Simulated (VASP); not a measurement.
# SrMg (Pm-3m) in VASP: a series of runs

SrMg is run at these levels: PBEsol; tasks: single point.

Program: VASP 6.6.1. These are calculated values, not measurements. Logs are shortened: lines on timing, memory, paths and dates and some standing lists are left out, and cuts for length are marked.

## (1) The cell of the first run

Symmetry: Pm-3m, No. 221, cubic system. The conventional cell has a = 4.105 Å, b = 4.105 Å, c = 4.105 Å, α = 90.00°, β = 90.00°, γ = 90.00°. Within 4.7 Å of Sr (site symmetry m-3m) lie 8 Mg at 3.55 Å and 6 Sr at 4.10 Å. Mg (site symmetry m-3m) has 8 Sr at 3.55 Å and 6 Mg at 4.10 Å within 4.7 Å.

## (2) Single point, PBEsol

The input, INCAR:

```
ALGO = Normal
EDIFF = 1E-6
ENCUT = 520
GGA = PS
ISIF = 2
ISMEAR = -1
LASPH = True
LCHARG = False
LREAL = False
LWAVE = False
NBANDS = 13
NELM = 100
PREC = Accurate
SIGMA = 0.1
```

The input, KPOINTS:

```
k-points
0
Gamma
  7 7 7
```

The input, POSCAR:

```
SrMg
1.0
    4.1047774117      0.0000000000      0.0000000000
    0.0000000000      4.1047774117      0.0000000000
    0.0000000000      0.0000000000      4.1047774117
Sr Mg
1 1
Direct
    0.5000000000      0.5000000000      0.5000000000
    0.0000000000      0.0000000000      0.0000000000
```

Potentials or basis: VASP PAW PBE potentials, release 64 (Sr_sv, Mg).

Started as:

```sh
cat potpaw_PBE.64/Sr_sv/POTCAR potpaw_PBE.64/Mg/POTCAR > POTCAR
mpirun -np 1 vasp_std > vasp.out
```

OUTCAR:

```text
EDIFF = 1E-6
   ENCUT = 520
   GGA = PS
   ISIF = 2
   ISMEAR = -1
   LASPH = True
   LREAL = False
   NELM = 100
   PREC = Accurate

 ion  position               nearest neighbor table
   1  0.500  0.500  0.500-   2 3.55   2 3.55   2 3.55   2 3.55   2 3.55   2 3.55   2 3.55   2 3.55

   2  0.000  0.000  0.000-   1 3.55   1 3.55   1 3.55   1 3.55   1 3.55   1 3.55   1 3.55   1 3.55

  LATTYP: Found a simple cubic cell.
 ALAT       =     4.1047774117

  Lattice vectors:

 A1 = (   4.1047774117,   0.0000000000,   0.0000000000)
 A2 = (   0.0000000000,   4.1047774117,   0.0000000000)
 A3 = (   0.0000000000,   0.0000000000,   4.1047774117)

Analysis of symmetry for initial positions (statically):
=====================================================================
 Subroutine PRICEL returns:
 Original cell was already a primitive cell.

 Routine SETGRP: Setting up the symmetry group for a
 simple cubic supercell.

 Subroutine GETGRP returns: Found 48 space group operations
 (whereof 48 operations were pure point group operations)
 out of a pool of 48 trial point group operations.

The static configuration has the point symmetry O_h .

Analysis of symmetry for dynamics (positions and initial velocities):
=====================================================================
 Subroutine PRICEL returns:
 Original cell was already a primitive cell.

 Routine SETGRP: Setting up the symmetry group for a
 simple cubic supercell.

 Subroutine GETGRP returns: Found 48 space group operations
 (whereof 48 operations were pure point group operations)
 out of a pool of 48 trial point group operations.

The dynamic configuration has the point symmetry O_h .

 Subroutine INISYM returns: Found 48 space group operations
 (whereof 48 operations are pure point group operations),
 and found     1 'primitive' translations

----------------------------------------------------------------------------------------

                                     Primitive cell

  volume of cell :      69.1622

  direct lattice vectors                    reciprocal lattice vectors
     4.104777412  0.000000000  0.000000000     0.243618569  0.000000000  0.000000000
     0.000000000  4.104777412  0.000000000     0.000000000  0.243618569  0.000000000
     0.000000000  0.000000000  4.104777412     0.000000000  0.000000000  0.243618569

  length of vectors
     4.104777412  4.104777412  4.104777412     0.243618569  0.243618569  0.243618569

  position of ions in fractional coordinates (direct lattice)
     0.500000000  0.500000000  0.500000000
     0.000000000  0.000000000  0.000000000

  ion indices of the primitive-cell ions
   primitive index   ion index
                 1           1
                 2           2

----------------------------------------------------------------------------------------

 KPOINTS: k-points

Automatic generation of k-mesh.
 Grid dimensions read from file:
 generate k-points for:    7    7    7

 Generating k-lattice:

  Cartesian coordinates                     Fractional coordinates (reciprocal lattice)
     0.034802653  0.000000000  0.000000000     0.142857143  0.000000000  0.000000000
     0.000000000  0.034802653  0.000000000     0.000000000  0.142857143  0.000000000
     0.000000000  0.000000000  0.034802653     0.000000000  0.000000000  0.142857143

  Length of vectors
     0.034802653  0.034802653  0.034802653

  Shift w.r.t. Gamma in fractional coordinates (k-lattice)
     0.000000000  0.000000000  0.000000000

 Subroutine IBZKPT returns following result:
 ===========================================

 Found     20 irreducible k-points:

 Following reciprocal coordinates:
            Coordinates               Weight
  0.000000  0.000000  0.000000      1.000000
  0.142857  0.000000  0.000000      6.000000
  0.285714  0.000000  0.000000      6.000000
  0.428571  0.000000  0.000000      6.000000
  0.142857  0.142857  0.000000     12.000000
  0.285714  0.142857  0.000000     24.000000
[... 12 lines left out ...]
  0.428571  0.428571  0.285714     24.000000
  0.428571  0.428571  0.428571      8.000000
   k-points           NKPTS =     20   k-points in BZ     NKDIM =     20   number of bands    NBANDS=     13
   number of dos      NEDOS =    301   number of ions     NIONS =      2
   total plane-waves  NPLWV =  32768
   dimension x,y,z NGX =    32 NGY =   32 NGZ =   32
   dimension x,y,z NGXF=    64 NGYF=   64 NGZF=   64
   ions per type =               1   1
   NGX,Y,Z   is equivalent  to a cutoff of  12.96, 12.96, 12.96 a.u.
   NGXF,Y,Z  is equivalent  to a cutoff of  25.92, 25.92, 25.92 a.u.
 SYSTEM =  unknown system
   PREC   = accura    normal or accurate (medium, high low for compatibility)
   ISTART =      0    job   : 0-new  1-cont  2-samecut
   ICHARG =      2    charge: 1-file 2-atom 10-const
   ISPIN  =      1    spin polarized calculation?
   LNONCOLLINEAR =      F non collinear calculations
   LSORBIT =      F    spin-orbit coupling
   LASPH  =      T    aspherical Exc in radial PAW
   ENCUT  =  520.0 eV  38.22 Ry    6.18 a.u.   7.63  7.63  7.63*2*pi/ulx,y,z
   NELM   =    100;   NELMIN=  2; NELMDL= -5     # of ELM steps
   EDIFF  = 0.1E-05   stopping-criterion for ELM
   LREAL  =      F    real-space projection
   EDIFFG = 0.1E-04   stopping-criterion for IOM
   NSW    =      0    number of steps for IOM
   IBRION =     -1    ionic relax: 0-MD 1-quasi-New 2-CG
   NFREE  =      0    steps in history (QN), initial steepest desc. (CG)
   ISIF   =      2    stress and relaxation
   ISYM   =      2    0-nonsym 1-usesym 2-fastsym
   POTIM  = 0.5000    time-step for ionic-motion
   TEBEG  =    0.0;   TEEND  =   0.0 temperature during run
   PSTRESS=    0.0 pullay stress
   NELECT =      12.0000    total number of electrons
   NUPDOWN=      -1.0000    fix difference up-down
   EMIN   =  10.00;   EMAX   =-10.00  energy-range for DOS
   EFERMI =   0.00;   METHOD = LEGACY
   ISMEAR =    -1;   SIGMA  =   0.10  broadening in eV -4-tet -1-fermi 0-gaus
   EFERMI_NEDOS =   21; number of points for ismear=-14 and -15
   IALGO  =     38    algorithm
   IMIX   =      4    mixing-type and parameters
     AMIX     =   0.40;   BMIX     =  1.00
     AMIX_MAG =   1.60;   BMIX_MAG =  1.00
  volume/ion in A,a.u.               =      34.58       233.36
  Fermi-wavevector in a.u.,A,eV,Ry     =   0.913087  1.725485 11.343564  0.833728
  Thomas-Fermi vector in A             =   2.037558
   LORBIT       =      0    0 simple, 1 ext, 2 COOP (PROOUT), +10 PAW based schemes
   GGA     = PS    functional components
   LHFCALC =     F    Hartree Fock is set to
   AEXX    =    0.0000 exact exchange contribution
   IVDW    =     0    specifies the selected vdW correction
   LEPSILON=     F    determine dielectric tensor
   LRPA    =     F    only Hartree local field effects (RPA)
 non-spin polarized calculation
  energy-cutoff  :      520.00
  volume of cell :       69.16
 maximum number of plane-waves:      1876
 NGX is ok and might be reduce to    32
   NGX = 15   NGY = 15   NGZ = 15

 number of electron      12.0000000 magnetization

 Free energy of the ion-electron system (eV)
  ---------------------------------------------------
  ext. energy  EPLUGINS =         0.00000000
  ---------------------------------------------------
  free energy    TOTEN  =        -3.70386638 eV

  energy without entropy =       -3.64519881  energy(sigma->0) =       -3.67453259

 E-fermi :   1.9805     XC(G=0):  -8.1979

 val. band max:        1.9485637524   @ k =   0.4286   0.4286   0.1429
 cond. band min:       2.0009756665   @ k =   0.2857   0.2857   0.1429
 fundamental gap:      0.0524119142
 Fermi energy:         1.9805193923

 k-point     1 :       0.0000    0.0000    0.0000
  band No.  band energies     occupation
      1     -33.7409      2.00000
      2     -15.7158      2.00000
      3     -15.7158      2.00000
      4     -15.7158      2.00000
      5      -2.8902      2.00000
      6       2.8224      0.00044
      7       2.8224      0.00044
      8       5.8930      0.00000
      9       5.8930      0.00000
     10       5.8930      0.00000
     11       6.7099      0.00000
     12       6.7099      0.00000
     13       6.7099      0.00000

 k-point     2 :       0.1429    0.0000    0.0000
  band No.  band energies     occupation
      1     -33.7392      2.00000
      2     -15.7502      2.00000
      3     -15.7128      2.00000
      4     -15.7128      2.00000
      5      -2.6698      2.00000
      6       2.5414      0.00730
      7       2.9491      0.00012
      8       5.3348      0.00000
      9       5.3348      0.00000
     10       5.6439      0.00000
     11       6.7711      0.00000
     12       7.3254      0.00000
     13       7.3254      0.00000

 k-point     3 :       0.2857    0.0000    0.0000
  band No.  band energies     occupation
      1     -33.7355      2.00000
      2     -15.8261      2.00000
      3     -15.7060      2.00000
      4     -15.7060      2.00000
      5      -2.0393      2.00000
      6       1.5196      1.98028
      7       3.2879      0.00000
      8       4.6882      0.00000
      9       4.6882      0.00000
     10       6.1182      0.00000
     11       6.9181      0.00000
     12       8.2052      0.00000
     13       8.2202      0.00000

 k-point     4 :       0.4286    0.0000    0.0000
  band No.  band energies     occupation
      1     -33.7326      2.00000
      2     -15.8857      2.00000
      3     -15.7005      2.00000
      4     -15.7005      2.00000
      5      -1.0787      2.00000
      6       0.2004      2.00000
      7       3.6522      0.00000
      8       4.3255      0.00000
      9       4.3255      0.00000
     10       7.0473      0.00000
     11       7.2609      0.00000
     12       7.4202      0.00000
     13       9.0010      0.00000

 k-point     5 :       0.1429    0.1429    0.0000
  band No.  band energies     occupation
      1     -33.7376      2.00000
      2     -15.7487      2.00000
      3     -15.7448      2.00000
      4     -15.7098      2.00000
      5      -2.4560      2.00000
      6       2.6068      0.00380
      7       2.7628      0.00080
      8       4.5773      0.00000
      9       5.1935      0.00000
     10       6.3114      0.00000
     11       6.3323      0.00000
     12       7.0263      0.00000
     13       8.0608      0.00000
[... 193 lines left out ...]
 k-point    18 :       0.4286    0.2857    0.2857
  band No.  band energies     occupation
      1     -33.7223      2.00000
      2     -15.8553      2.00000
      3     -15.7943      2.00000
      4     -15.7901      2.00000
      5      -0.0895      2.00000
      6       1.4376      1.99126
      7       2.1461      0.32067
      8       3.8513      0.00000
      9       4.4530      0.00000
     10       4.7527      0.00000
     11       6.0479      0.00000
     12       8.1581      0.00000
     13       9.1720      0.00000

 k-point    19 :       0.4286    0.4286    0.2857
  band No.  band energies     occupation
      1     -33.7194      2.00000
      2     -15.8477      2.00000
      3     -15.8467      2.00000
      4     -15.7853      2.00000
      5       0.3416      2.00000
      6       1.6748      1.91021
      7       1.7135      1.87050
      8       3.7538      0.00000
      9       4.4789      0.00000
     10       5.1218      0.00000
     11       5.2358      0.00000
     12       8.2518      0.00000
     13       8.4734      0.00000

 k-point    20 :       0.4286    0.4286    0.4286
  band No.  band energies     occupation
      1     -33.7166      2.00000
      2     -15.8403      2.00000
      3     -15.8391      2.00000
      4     -15.8391      2.00000
      5       0.9177      1.99995
      6       1.5325      1.97760
      7       1.5325      1.97760
      8       3.4275      0.00000
      9       4.7902      0.00000
     10       5.1272      0.00000
     11       5.1272      0.00000
     12       8.4052      0.00000
     13       8.4052      0.00000

------------------------ aborting loop because EDIFF is reached ----------------------------------------

  FORCE on cell =-STRESS in cart. coord.  units (eV):
  Direction    XX          YY          ZZ          XY          YZ          ZX
  --------------------------------------------------------------------------------------
  -------------------------------------------------------------------------------------
  Total        0.2298569      0.2298569      0.2298569      0.0000000      0.0000000     -0.0000000
  in kB        5.3247516      5.3247516      5.3247516      0.0000000      0.0000000     -0.0000000
  external PRESSURE =       5.3247516 kB  Pullay stress =       0.0000000 kB

 VOLUME and BASIS-vectors are now :
 -----------------------------------------------------------------------------
  energy-cutoff  :      520.00
  volume of cell :       69.16
      direct lattice vectors                 reciprocal lattice vectors
     4.104777412  0.000000000  0.000000000     0.243618569  0.000000000  0.000000000
     0.000000000  4.104777412  0.000000000     0.000000000  0.243618569  0.000000000
     0.000000000  0.000000000  4.104777412     0.000000000  0.000000000  0.243618569

 POSITION                                       TOTAL-FORCE (eV/Angst)
 -----------------------------------------------------------------------------------
      2.05239      2.05239      2.05239         0.000000      0.000000      0.000000
      0.00000      0.00000      0.00000         0.000000      0.000000      0.000000
 -----------------------------------------------------------------------------------
    total drift:                                0.000000     -0.000000     -0.000000

  FREE ENERGIE OF THE ION-ELECTRON SYSTEM (eV)
  ---------------------------------------------------
  free  energy   TOTEN  =        -3.7038663811 eV

  energy  without entropy=       -3.6451988076  energy(sigma->0) =       -3.67453259
```

It took 18 s on 1 thread of Intel Xeon 8259CL, shared host; peak memory 0.18 GiB.

Results:

```
Free energy            : -3.7039 eV
Pressure               : 0.5 GPa
Band gap on the k mesh : zero (bands 6 and 7 overlap by 1.29 eV)
```

Caveat: the PAW data sets were made with another functional, which shifts forces and pressure a little.

## (3) Single point, PBEsol

This run uses another cell than the first one, of 35.68 Å³/atom.

The input, INCAR:

```
SYSTEM = SrMg
PREC = Accurate
ENCUT = 520
EDIFF = 1E-7
ISMEAR = -1
SIGMA = 0.1
LREAL = .FALSE.
LASPH = .TRUE.
NELM = 60
ALGO = Normal
ISIF = 2
LWAVE = .FALSE.
LCHARG = .FALSE.
GGA = PS
NBANDS = 13
```

The input, KPOINTS:

```
regular mesh
0
G
  7 7 7
  0 0 0
```

The input, POSCAR:

```
SrMg
1.0
    4.1479887704      0.0000000000      0.0000000000
    0.0000000000      4.1479887704      0.0000000000
    0.0000000000      0.0000000000      4.1479887704
Sr Mg
1 1
Direct
    0.5000000000      0.5000000000      0.5000000000
    0.0000000000      0.0000000000      0.0000000000
```

Potentials or basis: VASP PAW PBE potentials, release 64 (Sr_sv, Mg).

Started as:

```sh
cat potpaw_PBE.64/Sr_sv/POTCAR potpaw_PBE.64/Mg/POTCAR > POTCAR
mpirun -np 1 vasp_std > vasp.out
```

Run time: 21 s. Hardware: 1 thread of Intel Xeon 8259CL, shared host; peak memory 0.19 GiB.

It converged, with:

| Quantity | Value |
| --- | --- |
| Free energy | -3.7064 eV |
| Pressure | -0.1 GPa |
| Band gap on the k mesh | zero (bands 6 and 7 overlap by 1.28 eV) |

Levels at points of the mesh, in eV from the Fermi level:
| k point | band 3 | band 4 | band 5 | band 6 | band 7 | band 8 | band 9 | band 10 |
| --- | --- | --- | --- | --- | --- | --- | --- | --- |
| (0.00, 0.00, 0.00) | -17.76 | -17.76 | -4.80 | 0.87 | 0.87 | 3.80 | 3.80 | 3.80 |

Caveat: the PAW data sets were made with another functional, which shifts forces and pressure a little.

## (4) Single point, PBEsol

This run uses another cell than the first one, of 36.79 Å³/atom.

The input, INCAR:

```
SYSTEM = SrMg
PREC = Accurate ; ENCUT = 520
EDIFF = 1E-6 ; ISMEAR = -1
SIGMA = 0.1 ; LREAL = .FALSE.
LASPH = .TRUE. ; NELM = 60
ALGO = Normal ; ISIF = 2
LWAVE = .FALSE. ; LCHARG = .FALSE.
GGA = PS ; NBANDS = 13
```

KPOINTS is that of step 3.

The input, POSCAR:

```
SrMg
1.0
    4.1903181100      0.0000000000      0.0000000000
    0.0000000000      4.1903181100      0.0000000000
    0.0000000000      0.0000000000      4.1903181100
Sr Mg
1 1
Direct
    0.5000000000      0.5000000000      0.5000000000
    0.0000000000      0.0000000000      0.0000000000
```

Started as:

```sh
cat potpaw_PBE.64/Sr_sv/POTCAR potpaw_PBE.64/Mg/POTCAR > POTCAR
mpirun -np 1 vasp_std > vasp.out
```

It took 20 s on 1 thread of Intel Xeon 8259CL, shared host; peak memory 0.19 GiB.

It converged, with:

- Free energy: -3.7003 eV
- Pressure: -0.7 GPa
- Band gap on the k mesh: zero (bands 6 and 7 overlap by 1.27 eV)

Levels at points of the mesh, in eV from the Fermi level:
| k point | band 2 | band 3 | band 4 | band 5 | band 6 | band 7 | band 8 | band 9 | band 10 | band 11 |
| --- | --- | --- | --- | --- | --- | --- | --- | --- | --- | --- |
| (0.00, 0.00, 0.00) | -17.83 | -17.83 | -17.83 | -4.73 | 0.90 | 0.90 | 3.70 | 3.70 | 3.70 | 4.54 |

Caveat: the PAW data sets were made with another functional, which shifts forces and pressure a little.

(Continued in part 2 of 2.)
